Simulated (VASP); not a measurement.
# Ti2CS (P6_3/mmc) in VASP: single point with r2SCAN

Aim: the single point of Ti2CS with r2SCAN.

Everything below comes from runs of VASP 6.6.1. Logs are shortened: lines on timing, memory, paths and dates and some standing lists are left out, and cuts for length are marked.

**1. The crystal as given**

The structure is hexagonal, space group P6_3/mmc (No. 194). The conventional cell has a = 3.176 Å, b = 3.176 Å, c = 11.132 Å, α = 90.00°, β = 90.00°, γ = 120.00°. Around Ti (site symmetry 3m) lie 3 C at 2.14 Å. C (site symmetry -3m) is surrounded by 6 Ti at 2.14 Å. S (site symmetry -6m2) is surrounded by 6 Ti at 2.48 Å.

**2. Single point, r2SCAN**

POSCAR

```
Ti2CS
1.0
    3.1758590225      0.0000000000      0.0000000000
   -1.5879295112      2.7503745923      0.0000000000
    0.0000000000      0.0000000000     11.1321659895
Ti C S
4 2 2
Direct
    0.3333333333      0.6666666667      0.0995032172
    0.6666666667      0.3333333333      0.5995032172
    0.3333333333      0.6666666667      0.4004967828
    0.6666666667      0.3333333333      0.9004967828
    0.0000000000      0.0000000000      0.0000000000
    0.0000000000      0.0000000000      0.5000000000
    0.6666666667      0.3333333333      0.2500000000
    0.3333333333      0.6666666667      0.7500000000
```

INCAR.step1

```
ALGO     = Normal         # electronic algorithm
EDIFF    = 1E-4           # SCF threshold, eV
ENCUT    = 520            # plane-wave cutoff, eV
GGA      = PE             # functional
ISMEAR   = -1             # smearing method
LASPH    = True           # aspherical terms in the spheres
LCHARG   = False          # write CHGCAR
LREAL    = False          # projectors in reciprocal space
LWAVE    = True           # write WAVECAR
NBANDS   = 44             # bands
NELM     = 100            # most SCF steps
PREC     = Accurate       # precision mode
SIGMA    = 0.1            # smearing width, eV
```

INCAR.step2

```
ALGO     = Normal         # electronic algorithm
EDIFF    = 1E-6           # SCF threshold, eV
ENCUT    = 520            # plane-wave cutoff, eV
ISIF     = 2              # what is computed and relaxed
ISMEAR   = -1             # smearing method
ISTART   = 1            
LASPH    = True           # aspherical terms in the spheres
LCHARG   = False          # write CHGCAR
LMIXTAU  = True         
LREAL    = False          # projectors in reciprocal space
LWAVE    = False          # write WAVECAR
METAGGA  = R2SCAN         # meta-GGA
NBANDS   = 44             # bands
NELM     = 100            # most SCF steps
PREC     = Accurate       # precision mode
SIGMA    = 0.1            # smearing width, eV
```

KPOINTS

```
k-points
0
Gamma
  11 11 3
```

Potentials or basis: VASP PAW PBE potentials, release 64 (Ti_sv, C, S).

Run with:

```sh
> cat potpaw_PBE.64/Ti_sv/POTCAR potpaw_PBE.64/C/POTCAR potpaw_PBE.64/S/POTCAR > POTCAR
> cp INCAR.step1 INCAR
> mpirun -np 1 vasp_std > vasp.out
> cp INCAR.step2 INCAR
> mpirun -np 1 vasp_std > vasp.out
```

OUTCAR:

```text
EDIFF = 1E-6
   ENCUT = 520
   ISIF = 2
   ISMEAR = -1
   ISTART = 1
   LASPH = True
   LREAL = False
   METAGGA = R2SCAN
   NELM = 100
   PREC = Accurate

 ion  position               nearest neighbor table
   1  0.333  0.667  0.100-   5 2.14   5 2.14   5 2.14   7 2.48   7 2.48   7 2.48   4 2.88   4 2.88
                             4 2.88
   2  0.667  0.333  0.600-   6 2.14   6 2.14   6 2.14   8 2.48   8 2.48   8 2.48   3 2.88   3 2.88
                             3 2.88
   3  0.333  0.667  0.400-   6 2.14   6 2.14   6 2.14   7 2.48   7 2.48   7 2.48   2 2.88   2 2.88
                             2 2.88
   4  0.667  0.333  0.900-   5 2.14   5 2.14   5 2.14   8 2.48   8 2.48   8 2.48   1 2.88   1 2.88
                             1 2.88
   5  0.000  0.000  0.000-   1 2.14   4 2.14   1 2.14   4 2.14   4 2.14   1 2.14
   6  0.000  0.000  0.500-   2 2.14   3 2.14   3 2.14   2 2.14   2 2.14   3 2.14
   7  0.667  0.333  0.250-   1 2.48   3 2.48   1 2.48   3 2.48   1 2.48   3 2.48
   8  0.333  0.667  0.750-   2 2.48   4 2.48   2 2.48   4 2.48   2 2.48   4 2.48

  LATTYP: Found a hexagonal cell.
 ALAT       =     3.1758590225
 C/A-ratio  =     3.5052456393

  Lattice vectors:

 A1 = (   3.1758590225,   0.0000000000,   0.0000000000)
 A2 = (  -1.5879295112,   2.7503745923,   0.0000000000)
 A3 = (   0.0000000000,   0.0000000000,  11.1321659895)

Analysis of symmetry for initial positions (statically):
=====================================================================
 Subroutine PRICEL returns:
 Original cell was already a primitive cell.

 Routine SETGRP: Setting up the symmetry group for a
 hexagonal supercell.

 Subroutine GETGRP returns: Found 24 space group operations
 (whereof 12 operations were pure point group operations)
 out of a pool of 24 trial point group operations.

The static configuration has the point symmetry D_3d.
 The point group associated with its full space group is D_6h.

Analysis of symmetry for dynamics (positions and initial velocities):
=====================================================================
 Subroutine PRICEL returns:
 Original cell was already a primitive cell.

 Routine SETGRP: Setting up the symmetry group for a
 hexagonal supercell.

 Subroutine GETGRP returns: Found 24 space group operations
 (whereof 12 operations were pure point group operations)
 out of a pool of 24 trial point group operations.

The dynamic configuration has the point symmetry D_3d.
 The point group associated with its full space group is D_6h.

 Subroutine INISYM returns: Found 24 space group operations
 (whereof 12 operations are pure point group operations),
 and found     1 'primitive' translations

----------------------------------------------------------------------------------------

                                     Primitive cell

  volume of cell :      97.2373

  direct lattice vectors                    reciprocal lattice vectors
     3.175859023  0.000000000  0.000000000     0.314875438  0.181793419  0.000000000
    -1.587929511  2.750374592  0.000000000     0.000000000  0.363586838  0.000000000
     0.000000000  0.000000000 11.132165990     0.000000000  0.000000000  0.089829778

  length of vectors
     3.175859023  3.175859022 11.132165990     0.363586838  0.363586838  0.089829778

  position of ions in fractional coordinates (direct lattice)
     0.333333333  0.666666667  0.099503217
     0.666666667  0.333333333  0.599503217
     0.333333333  0.666666667  0.400496783
     0.666666667  0.333333333  0.900496783
     0.000000000  0.000000000  0.000000000
     0.000000000  0.000000000  0.500000000
     0.666666667  0.333333333  0.250000000
     0.333333333  0.666666667  0.750000000

  ion indices of the primitive-cell ions
   primitive index   ion index
                 1           1
                 2           2
                 3           3
                 4           4
                 5           5
                 6           6
                 7           7
                 8           8

----------------------------------------------------------------------------------------

 KPOINTS: k-points

Automatic generation of k-mesh.
 Grid dimensions read from file:
 generate k-points for:   11   11    3

 Generating k-lattice:

  Cartesian coordinates                     Fractional coordinates (reciprocal lattice)
     0.028625040  0.016526674  0.000000000     0.090909091  0.000000000  0.000000000
     0.000000000  0.033053349  0.000000000     0.000000000  0.090909091  0.000000000
     0.000000000  0.000000000  0.029943259     0.000000000  0.000000000  0.333333333

  Length of vectors
     0.033053349  0.033053349  0.029943259

  Shift w.r.t. Gamma in fractional coordinates (k-lattice)
     0.000000000  0.000000000  0.000000000

 Subroutine IBZKPT returns following result:
 ===========================================

 Found     32 irreducible k-points:

 Following reciprocal coordinates:
            Coordinates               Weight
  0.000000  0.000000  0.000000      1.000000
  0.090909  0.000000  0.000000      6.000000
  0.181818  0.000000  0.000000      6.000000
  0.272727  0.000000  0.000000      6.000000
  0.363636  0.000000  0.000000      6.000000
  0.454545  0.000000  0.000000      6.000000
[... 16 lines left out ...]
  0.090909  0.090909  0.333333     12.000000
  0.181818  0.090909  0.333333     24.000000
 [... further k-points ...]
   k-points           NKPTS =     32   k-points in BZ     NKDIM =     32   number of bands    NBANDS=     44
   number of dos      NEDOS =    301   number of ions     NIONS =      8
   total plane-waves  NPLWV =  48384
   dimension x,y,z NGX =    24 NGY =   24 NGZ =   84
   dimension x,y,z NGXF=    48 NGYF=   48 NGZF=  168
   ions per type =               4   2   2
   NGX,Y,Z   is equivalent  to a cutoff of  12.56, 12.56, 12.54 a.u.
   NGXF,Y,Z  is equivalent  to a cutoff of  25.13, 25.13, 25.09 a.u.
 SYSTEM =  unknown system
   PREC   = accura    normal or accurate (medium, high low for compatibility)
   ISTART =      1    job   : 0-new  1-cont  2-samecut
   ICHARG =      0    charge: 1-file 2-atom 10-const
   ISPIN  =      1    spin polarized calculation?
   LNONCOLLINEAR =      F non collinear calculations
   LSORBIT =      F    spin-orbit coupling
   LASPH  =      T    aspherical Exc in radial PAW
   ENCUT  =  520.0 eV  38.22 Ry    6.18 a.u.   5.90  5.90 20.70*2*pi/ulx,y,z
   NELM   =    100;   NELMIN=  2; NELMDL=  0     # of ELM steps
   EDIFF  = 0.1E-05   stopping-criterion for ELM
   LREAL  =      F    real-space projection
   EDIFFG = 0.1E-04   stopping-criterion for IOM
   NSW    =      0    number of steps for IOM
   IBRION =     -1    ionic relax: 0-MD 1-quasi-New 2-CG
   NFREE  =      0    steps in history (QN), initial steepest desc. (CG)
   ISIF   =      2    stress and relaxation
   ISYM   =      2    0-nonsym 1-usesym 2-fastsym
   POTIM  = 0.5000    time-step for ionic-motion
   TEBEG  =    0.0;   TEEND  =   0.0 temperature during run
   PSTRESS=    0.0 pullay stress
   NELECT =      68.0000    total number of electrons
   NUPDOWN=      -1.0000    fix difference up-down
   EMIN   =  10.00;   EMAX   =-10.00  energy-range for DOS
   EFERMI =   0.00;   METHOD = LEGACY
   ISMEAR =    -1;   SIGMA  =   0.10  broadening in eV -4-tet -1-fermi 0-gaus
   EFERMI_NEDOS =   21; number of points for ismear=-14 and -15
   IALGO  =     38    algorithm
   IMIX   =      4    mixing-type and parameters
     AMIX     =   0.40;   BMIX     =  1.00
     AMIX_MAG =   1.60;   BMIX_MAG =  1.00
  volume/ion in A,a.u.               =      12.15        82.02
  Fermi-wavevector in a.u.,A,eV,Ry     =   1.453116  2.745991 28.729321  2.111546
  Thomas-Fermi vector in A             =   2.570419
   LORBIT       =      0    0 simple, 1 ext, 2 COOP (PROOUT), +10 PAW based schemes
   METAGGA = R2SCAN    functional components
   LHFCALC =     F    Hartree Fock is set to
   AEXX    =    0.0000 exact exchange contribution
   IVDW    =     0    specifies the selected vdW correction
   LEPSILON=     F    determine dielectric tensor
   LRPA    =     F    only Hartree local field effects (RPA)
 non-spin polarized calculation
  energy-cutoff  :      520.00
  volume of cell :       97.24
 maximum number of plane-waves:      2635
 NGX is ok and might be reduce to    24
   NGX = 11   NGY = 11   NGZ = 41

 number of electron      68.0000020 magnetization

 Free energy of the ion-electron system (eV)
  ---------------------------------------------------
  ext. energy  EPLUGINS =         0.00000000
  ---------------------------------------------------
  free energy    TOTEN  =       -99.11739703 eV

  energy without entropy =      -99.04657952  energy(sigma->0) =      -99.08198827

 E-fermi :  10.4598     XC(G=0): -13.0625

 val. band max:       10.4057301928   @ k =   0.0000   0.0000   0.3333
 cond. band min:      10.4700792945   @ k =   0.0909   0.0909   0.3333
 fundamental gap:      0.0643491017
 Fermi energy:        10.4597954009

 k-point     1 :       0.0000    0.0000    0.0000
  band No.  band energies     occupation
      1     -49.1777      2.00000
      2     -49.1731      2.00000
      3     -49.1006      2.00000
      4     -49.0959      2.00000
      5     -24.6887      2.00000
      6     -24.6173      2.00000
[... 36 lines left out ...]
     43      12.6327      0.00000
     44      12.6791      0.00000

 k-point     2 :       0.0909    0.0000    0.0000
  band No.  band energies     occupation
      1     -49.1737      2.00000
      2     -49.1691      2.00000
      3     -49.0994      2.00000
      4     -49.0947      2.00000
      5     -24.6800      2.00000
      6     -24.6108      2.00000
[... 1026 lines left out ...]
 k-point    24 :       0.1818    0.0909    0.3333
  band No.  band energies     occupation
      1     -49.1520      2.00000
      2     -49.1498      2.00000
      3     -49.0931      2.00000
      4     -49.0909      2.00000
      5     -24.6280      2.00000
      6     -24.6009      2.00000
[... 36 lines left out ...]
     43      12.6891      0.00000
     44      12.9610      0.00000

 [... further k-points ...]

------------------------ aborting loop because EDIFF is reached ----------------------------------------

  FORCE on cell =-STRESS in cart. coord.  units (eV):
  Direction    XX          YY          ZZ          XY          YZ          ZX
  --------------------------------------------------------------------------------------
  -------------------------------------------------------------------------------------
  Total        3.3973522      3.3973522      3.4445557      0.0000000      0.0000000     -0.0000000
  in kB       55.9781334     55.9781334     56.7559057      0.0000000      0.0000000     -0.0000000
  external PRESSURE =      56.2373909 kB  Pullay stress =       0.0000000 kB

 VOLUME and BASIS-vectors are now :
 -----------------------------------------------------------------------------
  energy-cutoff  :      520.00
  volume of cell :       97.24
      direct lattice vectors                 reciprocal lattice vectors
     3.175859023  0.000000000  0.000000000     0.314875438  0.181793419  0.000000000
    -1.587929511  2.750374592  0.000000000     0.000000000  0.363586838  0.000000000
     0.000000000  0.000000000 11.132165990     0.000000000  0.000000000  0.089829778

 POSITION                                       TOTAL-FORCE (eV/Angst)
 -----------------------------------------------------------------------------------
     -0.00000      1.83358      1.10769         0.000000     -0.000000      0.041887
      1.58793      0.91679      6.67377        -0.000000      0.000000      0.041887
     -0.00000      1.83358      4.45840         0.000000     -0.000000     -0.041887
      1.58793      0.91679     10.02448        -0.000000      0.000000     -0.041887
      0.00000      0.00000      0.00000         0.000000      0.000000      0.000000
      0.00000      0.00000      5.56608         0.000000      0.000000      0.000000
      1.58793      0.91679      2.78304        -0.000000      0.000000      0.000000
     -0.00000      1.83358      8.34912         0.000000     -0.000000     -0.000000
 -----------------------------------------------------------------------------------
    total drift:                                0.000000     -0.000000      0.000000

  FREE ENERGIE OF THE ION-ELECTRON SYSTEM (eV)
  ---------------------------------------------------
  free  energy   TOTEN  =       -99.1173970268 eV

  energy  without entropy=      -99.0465795232  energy(sigma->0) =      -99.08198827
```

Run time: 7 min. Hardware: 1 thread of Intel Xeon Platinum 8488C (Sapphire Rapids), shared host; peak memory 0.29 GiB.

Results:

```yaml
Free_energy: -99.1174 eV
Pressure: 5.6 GPa
Largest_force: 0.042 eV/Å
Band_gap_on_the_k_mesh: none (metal or under the smearing width)
```

Forces in eV/Å, atoms in the order of the input:
```
Ti   0.000  0.000  0.042
Ti   0.000  0.000  0.042
Ti   0.000  0.000 -0.042
Ti   0.000  0.000 -0.042
C    0.000  0.000  0.000
C    0.000  0.000  0.000
S    0.000  0.000  0.000
S    0.000  0.000  0.000
```

Caveat: the PAW data sets were made with another functional, which shifts forces and pressure a little.
